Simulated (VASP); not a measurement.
# LuSi2Rh2: the relaxed cell at several levels, part 3 of 3

Aim: relax LuSi2Rh2 at several levels and hold each cell against experiment. The start is a cell from a database of measured crystal structures.

VASP 6.6.1, plane waves and PAW; the level of theory is named at each step.

Still holding for the runs below: The data set Lu_3 holds the 4f electrons frozen in the core, so no f bands or f moments appear. This run has no spin polarisation. Its electron count is odd, so without a moment it is a metal by construction. The k-mesh is coarse for a metal.

So far. Step 3 (Relaxation with LDA): It ends at 15.32 Å³/atom, -2.8 % from the start, with -0.02 GPa left. The conventional cell has a = 3.966 and c = 9.741 Å. Step 4 (Relaxation with PBE): It ends at 16.09 Å³/atom, +2.1 % from the start, with 0.03 GPa left. The conventional cell has a = 4.036 and c = 9.879 Å.

### 5. Relaxation with r2SCAN

This step: r2SCAN, 4f electrons in the core; plane waves and PAW (Lu_3, Si, Rh_pv) (VASP 6.6.1).

r2SCAN adds the kinetic-energy density, costs more than a GGA and is run with LASPH.

Contents of INCAR:

```
SYSTEM = LuSi2Rh2
PREC = Accurate
ENCUT = 520
EDIFF = 1E-06
NELM = 100
ISMEAR = -1
SIGMA = 0.05
LREAL = .FALSE.
ALGO = Normal
METAGGA = R2SCAN
LASPH = .TRUE.
NBANDS = 29
LORBIT = 11
LWAVE = .FALSE.
LCHARG = .FALSE.
KPAR = 2
IBRION = 2
NSW = 60
ISIF = 3
EDIFFG = -0.01
```

Contents of POSCAR:

```
LuSi2Rh2
1.0
   -4.0050000000      0.0000000000      0.0000000000
    0.0000000000      4.0050000000      0.0000000000
    2.0025000000     -2.0025000000     -4.9150000000
Lu Si Rh
1 2 2
Direct
    0.0000000000      0.0000000000      0.0000000000
    0.6380000000      0.6380000000      0.2760000000
    0.3620000000      0.3620000000      0.7240000000
    0.7500000000      0.2500000000      0.5000000000
    0.2500000000      0.7500000000      0.5000000000
```

Contents of KPOINTS:

```
Automatic mesh
0
Gamma
6 6 6
0 0 0
```

PAW data sets: Lu_3, Si and Rh_pv (PBE family, release 64).

Run with:

```bash
$ mpirun -np 2 vasp_std
```

Output:

```text
[banner, memory and clock lines left out]
running    2 mpi-ranks, on    1 nodes
[...]
[... a notice as in an earlier step ...]

 LDA part: xc-table for (None), standard interpolation
 POSCAR, INCAR and KPOINTS ok, starting setup
[...]
entering main loop
       N       E                     dE             d eps       ncg     rms          rms(c)
DAV:   1     0.312056568763E+03    0.31206E+03   -0.26372E+04  2789   0.189E+03
DAV:   2    -0.103936944883E+03   -0.41599E+03   -0.40229E+03  2784   0.689E+02
DAV:   3    -0.120644133929E+03   -0.16707E+02   -0.16146E+02  2832   0.119E+02
DAV:   4    -0.120933555321E+03   -0.28942E+00   -0.28784E+00  2625   0.122E+01
[...]
DAV:  13    -0.109143489904E+03   -0.16500E-04   -0.24365E-05  2411   0.461E-02    0.135E-02
DAV:  14    -0.109143491061E+03   -0.11574E-05   -0.10069E-06  1250   0.861E-03    0.250E-03
DAV:  15    -0.109143491038E+03    0.23399E-07   -0.23771E-07  1185   0.130E-02
   1 F= -.10914349E+03 E0= -.10913713E+03  d E =-.109143E+03
[... from here on, the cycles between the ionic steps are left out ...]
   2 F= -.10920598E+03 E0= -.10919882E+03  d E =-.624932E-01
   3 F= -.10954892E+03 E0= -.10954474E+03  d E =-.405427E+00
   4 F= -.10974409E+03 E0= -.10973729E+03  d E =-.195177E+00
   5 F= -.10974641E+03 E0= -.10973976E+03  d E =-.197496E+00
   6 F= -.10974637E+03 E0= -.10973968E+03  d E =-.197452E+00
   7 F= -.10974639E+03 E0= -.10974044E+03  d E =-.183972E-04
   8 F= -.10974917E+03 E0= -.10974284E+03  d E =-.279613E-02
   9 F= -.10974917E+03 E0= -.10974285E+03  d E =-.279561E-02
  10 F= -.10974945E+03 E0= -.10974332E+03  d E =-.284161E-03
  11 F= -.10974946E+03 E0= -.10974334E+03  d E =-.289981E-03
  12 F= -.10974945E+03 E0= -.10974338E+03  d E =-.286678E-03
  13 F= -.10974946E+03 E0= -.10974335E+03  d E =-.289961E-03
  14 F= -.10974946E+03 E0= -.10974335E+03  d E =-.289916E-03
  15 F= -.10974947E+03 E0= -.10974336E+03  d E =-.965844E-05
 trial-energy change:   -0.000010  1 .order   -0.000016   -0.000023   -0.000009
 step:   1.3178(harm=  1.3178)  dis= 0.00095  next Energy=  -109.749474 (dE=-0.188E-04)
 reached required accuracy - stopping structural energy minimisation
```

Elapsed: 15 min, on 2 MPI ranks of Intel Xeon Platinum 8488C (Sapphire Rapids), shared host; peak memory 0.49 GiB; 28 min of CPU time.

From OUTCAR (step 5):

```text
  Total       -0.0098968     -0.0098968      0.0027061      0.0000000      0.0000000     -0.0000000
  in kB       -0.2003964     -0.2003964      0.0547942      0.0000000      0.0000000     -0.0000000
  external PRESSURE =      -0.1153329 kB  Pullay stress =       0.0000000 kB

 POSITION                                       TOTAL-FORCE (eV/Angst)
 -----------------------------------------------------------------------------------
     -2.00658      2.00658     -4.91299         0.000000      0.000000     -0.000000
     -2.00658      2.00658     -1.18851         0.000000     -0.000000      0.004580
     -0.00000      0.00000     -3.72448        -0.000000      0.000000     -0.004580
     -2.00658      0.00000     -2.45649         0.000000      0.000000      0.000000
      0.00000      2.00658     -2.45649         0.000000      0.000000     -0.000000
 -----------------------------------------------------------------------------------
    total drift:                                0.000000      0.000000     -0.000000

  FREE ENERGIE OF THE ION-ELECTRON SYSTEM (eV)
  ---------------------------------------------------
  free  energy   TOTEN  =      -109.7494652012 eV

  energy  without entropy=     -109.7372504719  energy(sigma->0) =     -109.74335784

[... 2 parts as in an earlier step ...]

[... 2 further parts left out ...]
[key lines of the parts left out:]
E-fermi :   8.8543
```

The steps of the relaxation:

```
step  energy less that of the first step (eV)  largest force (eV/Å)  pressure (GPa)  volume (Å³)
   1                                   0.0000                3.4406            8.53        78.84
   2                                  -0.0625                0.6918          -16.14        88.81
   3                                  -0.4054                1.1319           -6.62        83.75
   4                                  -0.6006                0.3247           -0.42        79.14
   5                                  -0.6029                0.1411           -1.12        79.56
   6                                  -0.6029                0.1751           -1.00        79.48
   7                                  -0.6029                0.1877            1.29        78.65
   8                                  -0.6057                0.0051            0.12        79.07
   9                                  -0.6057                0.0079            0.13        79.06
  10                                  -0.6060                0.0151           -0.02        79.14
  11                                  -0.6060                0.0156           -0.03        79.15
  12                                  -0.6060                0.0168           -0.05        79.16
  13                                  -0.6060                0.0161           -0.07        79.15
  14                                  -0.6060                0.0155           -0.03        79.15
  15                                  -0.6060                0.0046           -0.01        79.13
```

```
conventional cell, symmetrised  before  after  change
                         a (Å)   4.005  4.013  +0.2 %
                         b (Å)   4.005  4.013  +0.2 %
                         c (Å)   9.830  9.826  -0.0 %
              volume (Å³/atom)   15.77  15.83  +0.4 %
```

The atoms that moved most (Å, as changes of fractional coordinates times the final cell):

```
atom     dx     dy      dz  length
 Si3  0.000  0.000  -0.167   0.167
 Si2  0.000  0.000   0.167   0.167
```

Final coordinates:

```xyz
5
Lattice="-4.0132 0.0000 0.0000 0.0000 4.0132 0.0000 2.0066 -2.0066 -4.9130" Properties=species:S:1:pos:R:3 pbc="T T T"
Lu    0.0000    0.0000    0.0000
Si   -2.0066    2.0066   -1.1885
Si    0.0000    0.0000   -3.7245
Rh   -2.0066    0.0000   -2.4565
Rh    0.0000    2.0066   -2.4565
```

It ends at 15.83 Å³/atom, +0.4 % from the start, with -0.01 GPa left. The conventional cell has a = 4.013 and c = 9.826 Å.

### 6. Relaxation with PBEsol + D3(BJ)

This step: PBEsol with D3(BJ), 4f electrons in the core; plane waves and PAW (Lu_3, Si, Rh_pv) (VASP 6.6.1).

A dispersion term adds the long-range attraction that semilocal functionals lack. D3 with Becke-Johnson damping keeps a finite attraction at short range.

INCAR: that of step 5 with these lines changed.

```diff
@@ -9,5 +9,6 @@
 ALGO = Normal
-METAGGA = R2SCAN
+GGA = PS
+IVDW = 12
+NBANDS = 29
 LASPH = .TRUE.
-NBANDS = 29
 LORBIT = 11
```

POSCAR is that of step 5.

KPOINTS is that of step 5.

Run with:

```bash
$ mpirun -np 2 vasp_std
```

Output:

```text
[banner, memory and clock lines left out]
running    2 mpi-ranks, on    1 nodes
[...]
[... a notice as in an earlier step ...]

 LDA part: xc-table for (Slater+PW92), standard interpolation
 POSCAR, INCAR and KPOINTS ok, starting setup
[...]
entering main loop
       N       E                     dE             d eps       ncg     rms          rms(c)
[... 14 cycles as in an earlier step ...]
   1 F= -.40250294E+02 E0= -.40242737E+02  d E =-.402503E+02
[... from here on, the cycles between the ionic steps are left out ...]
   2 F= -.40779594E+02 E0= -.40771544E+02  d E =-.529300E+00
   3 F= -.40781768E+02 E0= -.40774155E+02  d E =-.531474E+00
   4 F= -.40632691E+02 E0= -.40624356E+02  d E =0.149077E+00
   5 F= -.40897936E+02 E0= -.40890443E+02  d E =-.116167E+00
   6 F= -.40897981E+02 E0= -.40890521E+02  d E =-.116213E+00
   7 F= -.40902976E+02 E0= -.40895758E+02  d E =-.499544E-02
   8 F= -.40904930E+02 E0= -.40897535E+02  d E =-.694884E-02
   9 F= -.40905760E+02 E0= -.40898486E+02  d E =-.829987E-03
  10 F= -.40905770E+02 E0= -.40898508E+02  d E =-.840241E-03
  11 F= -.40905815E+02 E0= -.40898578E+02  d E =-.455344E-04
  12 F= -.40905850E+02 E0= -.40898603E+02  d E =-.803511E-04
  13 F= -.40905850E+02 E0= -.40898603E+02  d E =-.802068E-04
  14 F= -.40905856E+02 E0= -.40898603E+02  d E =-.564294E-05
 trial-energy change:   -0.000006  1 .order   -0.000006   -0.000015    0.000003
 step:   0.6426(harm=  0.6426)  dis= 0.00042  next Energy=   -40.905856 (dE=-0.631E-05)
 reached required accuracy - stopping structural energy minimisation
```

Run time: 4.1 min. Hardware: 2 MPI ranks; peak memory 0.5 GiB; 7.3 min of CPU time.

From OUTCAR (step 6):

```text
 Edisp (eV)   -2.53037

 Edisp (eV)   -2.53030

  Total      -0.00533    -0.00533    -0.01251     0.00000     0.00000    -0.00000
  in kB      -0.11275    -0.11275    -0.26457     0.00000     0.00000    -0.00000
  external pressure =       -0.16 kB  Pullay stress =        0.00 kB

 POSITION                                       TOTAL-FORCE (eV/Angst)
 -----------------------------------------------------------------------------------
      0.00000      0.00000     -0.00000        -0.000000      0.000000     -0.000000
     -1.97584      1.97584     -1.16123         0.000000     -0.000000     -0.003388
     -0.00000      0.00000     -3.69054        -0.000000      0.000000      0.003388
     -1.97584      0.00000     -2.42589        -0.000000      0.000000      0.000000
      0.00000      1.97584     -2.42589         0.000000     -0.000000     -0.000000
 -----------------------------------------------------------------------------------
    total drift:                                0.000000      0.000000     -0.000000

  FREE ENERGIE OF THE ION-ELECTRON SYSTEM (eV)
  ---------------------------------------------------
  free  energy   TOTEN  =       -40.9058558092 eV

  energy  without entropy=      -40.8913503809  energy(sigma->0) =      -40.89860310

[... 2 parts as in an earlier step ...]

[... 2 further parts left out ...]
[key lines of the parts left out:]
E-fermi :   9.2388
```

Dispersion corrections of this kind ignore metallic screening and tend to overbind metals.

It ends at 15.15 Å³/atom, -3.9 % from the start, with -0.02 GPa left. The conventional cell has a = 3.952 and c = 9.704 Å. Against plain PBEsol, the dispersion term moves a by -0.9 % and c by -1.0 %.

### 7. The cells as a table

This step: relaxed cells at several levels; plane waves and PAW (VASP 6.6.1).

This step runs nothing: it gathers the runs above.

Lengths are those of the conventional cell; cost is the wall time of each run, as given at its step, times its ranks, without the set-up around it. Results by level, by row:

```
          level  volume (Å³/atom)  change from the start (%)  a (Å)  c (Å)  cost (core minutes)
         PBEsol              15.6                       -1.1  3.989  9.802                 7.13
            LDA             15.32                       -2.8  3.966  9.741                  7.3
            PBE             16.09                        2.1  4.036  9.879                  6.6
         r2SCAN             15.83                        0.4  4.013  9.826                 29.1
PBEsol + D3(BJ)             15.15                       -3.9  3.952  9.704                 8.23
```

### 8. Outcome

```
volume, PBEsol          : 15.60 Å³/atom
volume, LDA             : 15.32 Å³/atom
volume, PBE             : 16.09 Å³/atom
volume, r2SCAN          : 15.83 Å³/atom
volume, PBEsol + D3(BJ) : 15.15 Å³/atom
```

For LuSi2Rh2 the levels give volumes between 15.15 Å³/atom (PBEsol + D3(BJ)) and 16.09 Å³/atom (PBE), a spread of 6.2 %, while the cost of the finished runs spans a factor of 4.4. Within 1 % of experiment on every length: PBEsol, LDA, PBE and r2SCAN. The nearest, r2SCAN, took 4.4 times the core time of PBE and lowers the largest miss from 0.75 to 0.18 %. Thermal and zero-point expansion, often some tenths of a per cent in length, bear on this order: with the measured lengths lowered by an assumed 0.4 % the nearest becomes PBEsol. The costs hold the number of ionic steps as well as the price of the functional. Adding D3(BJ) to PBEsol changes the volume by -2.8 % (a by -0.9 % and c by -1.0 %). Pairwise corrections of the D and TS kind ignore the screening in a metal, so they may overbind here. Within 0.02 Å all end in space group I4/mmm; the runs can't lower the symmetry of the start. The k-sampling is coarse for a metal, so the Fermi level, pressures and the shape of the cell carry errors. Each is a single relaxation on the plane waves of the start cell, so larger changes of volume carry a basis-set error that was not tested here.

Comparison with the measured values:

| quantity | measured | PBEsol | LDA | PBE | r2SCAN | PBEsol + D3(BJ) |
| --- | --- | --- | --- | --- | --- | --- |
| lattice constant a (Å) | 4.006 | 3.989 (-0.4 %) | 3.966 (-1.0 %) | 4.036 (+0.7 %) | 4.013 (+0.2 %) | 3.952 (-1.4 %) |
| lattice constant c (Å) | 9.838 | 9.802 (-0.4 %) | 9.741 (-1.0 %) | 9.879 (+0.4 %) | 9.826 (-0.1 %) | 9.704 (-1.4 %) |

Measured values from arxiv:1305.4555 (2013).

Verdict: For the lattice constant a, of the levels listed nearest comes r2SCAN (+0.2 %, good agreement) and farthest PBEsol + D3(BJ) (-1.4 %, fair agreement). For the lattice constant c, of the levels listed nearest comes r2SCAN (-0.1 %, good agreement) and farthest PBEsol + D3(BJ) (-1.4 %, fair agreement). The grades are ours: good and fair within 0.7 and 1.5 % for the lattice constant a and 0.8 and 2 % for the lattice constant c. Zero-point motion and thermal expansion (measured at up to 300 K) are not in the computed lattice constants.

[Lines on the potential files, build, host, timing and source positions are cut from VASP's logs without a mark.]

[Logs are printed without paths, hosts, clocks, repeated set-up lines and the standing remarks that a program may print on its own settings, such as how far it seeks lower states.]

[Hosts, paths, dates, database ids (printed as entryN), source tags and the programs' standing remarks are cut or masked in the printed files.]

[A measured line is paired with the nearest computed mode of its activity, which favours agreement.]

[In band tables of VASP the shares of atoms and orbitals are scaled to a sum of 1 inside the atoms' spheres.]
